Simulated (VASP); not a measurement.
# Si (P6/mmm) in VASP: a series of runs, part 2 of 2

VASP 6.6.1.

### 3 Single point, PBE

This run uses another cell than the first one, of 12.03 Å³/atom.

File INCAR:

```
SYSTEM = Si
PREC = Accurate
ENCUT = 500
EDIFF = 1E-6
ISMEAR = -1
SIGMA = 0.1
LREAL = .False.
LASPH = .True.
NELM = 120
ALGO = Normal
ISIF = 2
LWAVE = .False.
LCHARG = .False.
GGA = PE
NBANDS = 8
GGA_COMPAT = .False.
```

File KPOINTS:

```
regular mesh
0
Gamma
  12 12 11
  0 0 0
```

File POSCAR:

```
Si
1.0
    2.4389895687      0.0000000000      0.0000000000
   -1.2194947844      2.1122269261      0.0000000000
    0.0000000000      0.0000000000      2.3361033646
Si
1
Direct
    0.0000000000      0.0000000000      0.0000000000
```

Potentials or basis: VASP PAW PBE potentials, release 64 (Si).

Run with:

```bash
$ cat potpaw_PBE.64/Si/POTCAR > POTCAR
$ mpirun -np 1 vasp_std > vasp.out
```

OUTCAR:

```text
SYSTEM = Si
   PREC = Accurate
   ENCUT = 500
   EDIFF = 1E-6
   ISMEAR = -1
   LREAL = .False.
   LASPH = .True.
   NELM = 120
   ISIF = 2
   GGA = PE

 ion  position               nearest neighbor table
   1  0.000  0.000  0.000-

  LATTYP: Found a hexagonal cell.
 ALAT       =     2.4389895687
 C/A-ratio  =     0.9578160541

  Lattice vectors:

 A1 = (   2.4389895687,   0.0000000000,   0.0000000000)
 A2 = (  -1.2194947844,   2.1122269261,   0.0000000000)
 A3 = (   0.0000000000,   0.0000000000,   2.3361033646)

Analysis of symmetry for initial positions (statically):
=====================================================================
 Subroutine PRICEL returns:
 Original cell was already a primitive cell.

 Routine SETGRP: Setting up the symmetry group for a
 hexagonal supercell.

 Subroutine GETGRP returns: Found 24 space group operations
 (whereof 24 operations were pure point group operations)
 out of a pool of 24 trial point group operations.

The static configuration has the point symmetry D_6h.

[... 153 lines left out ...]
  ---------------------------------------------------
  free energy    TOTEN  =        -4.82153980 eV

  energy without entropy =       -4.81336521  energy(sigma->0) =       -4.81745250

 E-fermi :  12.4862     XC(G=0): -11.8883

 val. band max:       12.3574735267   @ k =   0.3333   0.2500   0.4545
 cond. band min:      12.5788481975   @ k =   0.4167   0.1667   0.0000
 fundamental gap:      0.2213746709
 Fermi energy:        12.4861641198

 k-point     1 :       0.0000    0.0000    0.0000
  band No.  band energies     occupation
      1      -3.5717      2.00000
      2      19.8813      0.00000
      3      21.3352      0.00000
      4      25.6010      0.00000
      5      25.6010      0.00000
      6      25.7835      0.00000
      7      25.7835      0.00000
      8      31.6522      0.00000
[... 243 lines left out ...]
 k-point    24 :       0.3333    0.0000    0.0909
  band No.  band energies     occupation
      1       0.2191      2.00000
      2      10.4749      2.00000
      3      19.0241      0.00000
      4      19.8429      0.00000
      5      23.1013      0.00000
      6      30.6169      0.00000
      7      31.2037      0.00000
      8      37.2278      0.00000

 [... further k-points ...]
[... 5 lines left out ...]
  --------------------------------------------------------------------------------------
  -------------------------------------------------------------------------------------
  Total        2.9924379      2.9924379      2.9922009     -0.0000000     -0.0000000      0.0000000
  in kB      398.3759865    398.3759865    398.3444441     -0.0000000     -0.0000000      0.0000000
  external PRESSURE =     398.3654724 kB  Pullay stress =       0.0000000 kB

 VOLUME and BASIS-vectors are now :
 -----------------------------------------------------------------------------
  energy-cutoff  :      500.00
  volume of cell :       12.03
      direct lattice vectors                 reciprocal lattice vectors
     2.438989569  0.000000000  0.000000000     0.410005854  0.236716990  0.000000000
    -1.219494784  2.112226926  0.000000000     0.000000000  0.473433980  0.000000000
     0.000000000  0.000000000  2.336103365     0.000000000  0.000000000  0.428063251

 POSITION                                       TOTAL-FORCE (eV/Angst)
 -----------------------------------------------------------------------------------
      0.00000      0.00000      0.00000        -0.000000      0.000000      0.000000
 -----------------------------------------------------------------------------------
    total drift:                               -0.000000     -0.000000      0.000000

  FREE ENERGIE OF THE ION-ELECTRON SYSTEM (eV)
  ---------------------------------------------------
  free  energy   TOTEN  =        -4.8215398025 eV

  energy  without entropy=       -4.8133652057  energy(sigma->0) =       -4.81745250
```

OSZICAR:

```text
N       E                     dE             d eps       ncg     rms          rms(c)
DAV:   1    -0.250066949329E+01   -0.25007E+01   -0.19299E+03  2072   0.380E+02
DAV:   2    -0.482689122481E+01   -0.23262E+01   -0.22438E+01  2792   0.304E+01
DAV:   3    -0.483699412841E+01   -0.10103E-01   -0.10096E-01  2032   0.202E+00
DAV:   4    -0.483700316852E+01   -0.90401E-05   -0.90390E-05  2968   0.641E-02
DAV:   5    -0.483700316843E+01    0.93323E-10   -0.14323E-08  2016   0.469E-04    0.426E+00
DAV:   6    -0.482769261139E+01    0.93106E-02   -0.58862E-04  2360   0.171E-01    0.248E+00
DAV:   7    -0.482154827623E+01    0.61443E-02   -0.17072E-03  2096   0.292E-01    0.181E-01
DAV:   8    -0.482154028929E+01    0.79869E-05   -0.54894E-05  2592   0.432E-02    0.502E-02
DAV:   9    -0.482153980253E+01    0.48676E-06   -0.25084E-06  2280   0.108E-02
   1 F= -.48215398E+01 E0= -.48174525E+01  d E =-.817460E-02
```

stdout:

```text
POSCAR found type information on POSCAR Si
 POSCAR found :  1 types and       1 ions
 scaLAPACK will be used
 LDA part: xc-table for (Slater+PW92), standard interpolation
 POSCAR, INCAR and KPOINTS ok, starting setup
 FFT: planning ... GRIDC
 FFT: planning ... GRID_SOFT
 FFT: planning ... GRID
 WAVECAR not read
 entering main loop
```

It took 14 s on 1 thread of Intel Xeon 8259CL, shared host; peak memory 0.11 GiB.

What came out:

| Item | Value |
| --- | --- |
| Free energy | -4.8215 eV |
| Pressure | 39.8 GPa |
| Band gap on the k mesh | zero (bands 2 and 3 overlap by 12.80 eV) |

Caveat: the cell stands under pressure.

### 4 Single point, PBE

This run uses another cell than the first one, of 13.15 Å³/atom.

File INCAR:

```
SYSTEM = Si
  ALGO = Normal
  EDIFF = 1E-6
  ENCUT = 500
  GGA = PE
  GGA_COMPAT = .False.
  ISIF = 2
  ISMEAR = -1
  LASPH = .True.
  LCHARG = .False.
  LREAL = .False.
  LWAVE = .False.
  NBANDS = 8
  NELM = 120
  PREC = Accurate
  SIGMA = 0.1
```

File KPOINTS:

```
k-points
0
Gamma
  12 12 11
  0 0 0
```

File POSCAR:

```
Si
1.0
    2.5146857789      0.0000000000      0.0000000000
   -1.2573428895      2.1777817671      0.0000000000
    0.0000000000      0.0000000000      2.4005014277
Si
1
Direct
    0.0000000000      0.0000000000      0.0000000000
```

Run with:

```bash
$ cat potpaw_PBE.64/Si/POTCAR > POTCAR
$ mpirun -np 1 vasp_std > vasp.out
```

It took 14 s on 1 thread of Intel Xeon 8259CL, shared host; peak memory 0.12 GiB.

It converged, with:

```
Free energy            : -5.0239 eV
Pressure               : 19.9 GPa
Band gap on the k mesh : zero (bands 2 and 3 overlap by 12.53 eV)
```

Levels at points of the mesh, in eV from the Fermi level:
| k point | band 1 | band 2 | band 3 | band 4 | band 5 | band 6 |
| --- | --- | --- | --- | --- | --- | --- |
| (0.00, 0.00, 0.00) | -15.16 | 7.41 | 8.33 | 11.93 | 11.93 | 12.89 |
| (0.50, 0.00, 0.00) | -7.82 | -7.52 | 5.90 | 6.72 | 14.07 | 15.44 |

Caveat: the cell stands under pressure.

### 5 Single point, PBE

This run uses another cell than the first one, of 13.94 Å³/atom.

INCAR is that of step 4.

KPOINTS is that of step 4.

File POSCAR:

```
Si
1.0
    2.5661908181      0.0000000000      0.0000000000
   -1.2830954091      2.2223864394      0.0000000000
    0.0000000000      0.0000000000      2.4436093915
Si
1
Direct
    0.0000000000      0.0000000000      0.0000000000
```

Run with:

```bash
$ cat potpaw_PBE.64/Si/POTCAR > POTCAR
$ mpirun -np 1 vasp_std > vasp.out
```

Run time: 14 s. Hardware: 1 thread of Intel Xeon 8259CL, shared host; peak memory 0.12 GiB.

Results (log left out):

```
Free energy            : -5.0963 eV
Pressure               : 9.9 GPa
Band gap on the k mesh : zero (bands 2 and 3 overlap by 12.23 eV)
```

Stress tensor (GPa, compression positive):
```
9.89 0.00 0.00
0.00 9.89 0.00
0.00 0.00 9.97
```

Levels at points of the mesh, in eV from the Fermi level:
```
           k point  band 1  band 2  band 3  band 4  band 5
(0.00, 0.00, 0.00)  -14.60    7.42    8.01   11.19   11.19
(0.50, 0.00, 0.00)   -7.67   -7.13    5.57    6.66   13.32
```

Caveat: the cell stands under pressure.

### 6 Single point, PBE

This run uses another cell than the first one, of 15.06 Å³/atom.

File INCAR:

```
  PREC = Accurate
  ENCUT = 500
  EDIFF = 1E-6
  ISMEAR = -1
  SIGMA = 0.1
  LREAL = F
  LASPH = T
  NELM = 120
  ALGO = Normal
  ISIF = 2
  LWAVE = F
  LCHARG = T
  GGA = PE
  LELF = T
  LVHAR = T
  NBANDS = 8
  GGA_COMPAT = F
```

File KPOINTS:

```
Automatic mesh
0
Gamma
  12 12 11
```

File POSCAR:

```
Si
1.0
    2.6361819794      0.0000000000      0.0000000000
   -1.3180909897      2.2830005631      0.0000000000
    0.0000000000      0.0000000000      2.5021730534
Si
1
Direct
    0.0000000000      0.0000000000      0.0000000000
```

Potentials or basis: VASP PAW PBE potentials, release 64 (Si).

Run with:

```bash
$ cat potpaw_PBE.64/Si/POTCAR > POTCAR
$ mpirun -np 1 vasp_std > vasp.out
```

Run time: 14 s. Hardware: 1 thread of Intel Xeon 8259CL, shared host; peak memory 0.12 GiB.

The run converged. Its results:

```
Free energy            : -5.1285 eV
Pressure               : 0.0 GPa
Band gap on the k mesh : zero (bands 2 and 3 overlap by 11.84 eV)
```

Levels at points of the mesh, in eV from the Fermi level:
```
           k point  band 1  band 2  band 3  band 4  band 5
(0.00, 0.00, 0.00)  -13.90    7.41    7.58   10.27   10.27
(0.50, 0.00, 0.00)   -7.49   -6.63    5.15    6.57   12.36
```

### 7 Summary

```tsv
cell	gap on the mesh (eV)	pressure (GPa)
a = 2.473, b = 2.473, c = 2.365 Å, angles 90.0, 90.0, 120.0°, 1 atom	none	29.9
a = 2.439, b = 2.439, c = 2.336 Å, angles 90.0, 90.0, 120.0°, 1 atom	none	39.8
a = 2.515, b = 2.515, c = 2.401 Å, angles 90.0, 90.0, 120.0°, 1 atom	none	19.9
a = 2.566, b = 2.566, c = 2.444 Å, angles 90.0, 90.0, 120.0°, 1 atom	none	9.9
a = 2.636, b = 2.636, c = 2.502 Å, angles 90.0, 90.0, 120.0°, 1 atom	none	0.0
```

Alike in all rows: task single point; level PBE; potentials or basis VASP PAW PBE potentials, release 64 (Si); no spin polarisation; k mesh 12 × 12 × 11; cutoff (eV) 500; smearing fermi-dirac 0.1 eV.

Caveats: the cell stands under pressure (at least some runs).

Total energies depend on the potentials used, so only differences within one code and one set of settings carry meaning.
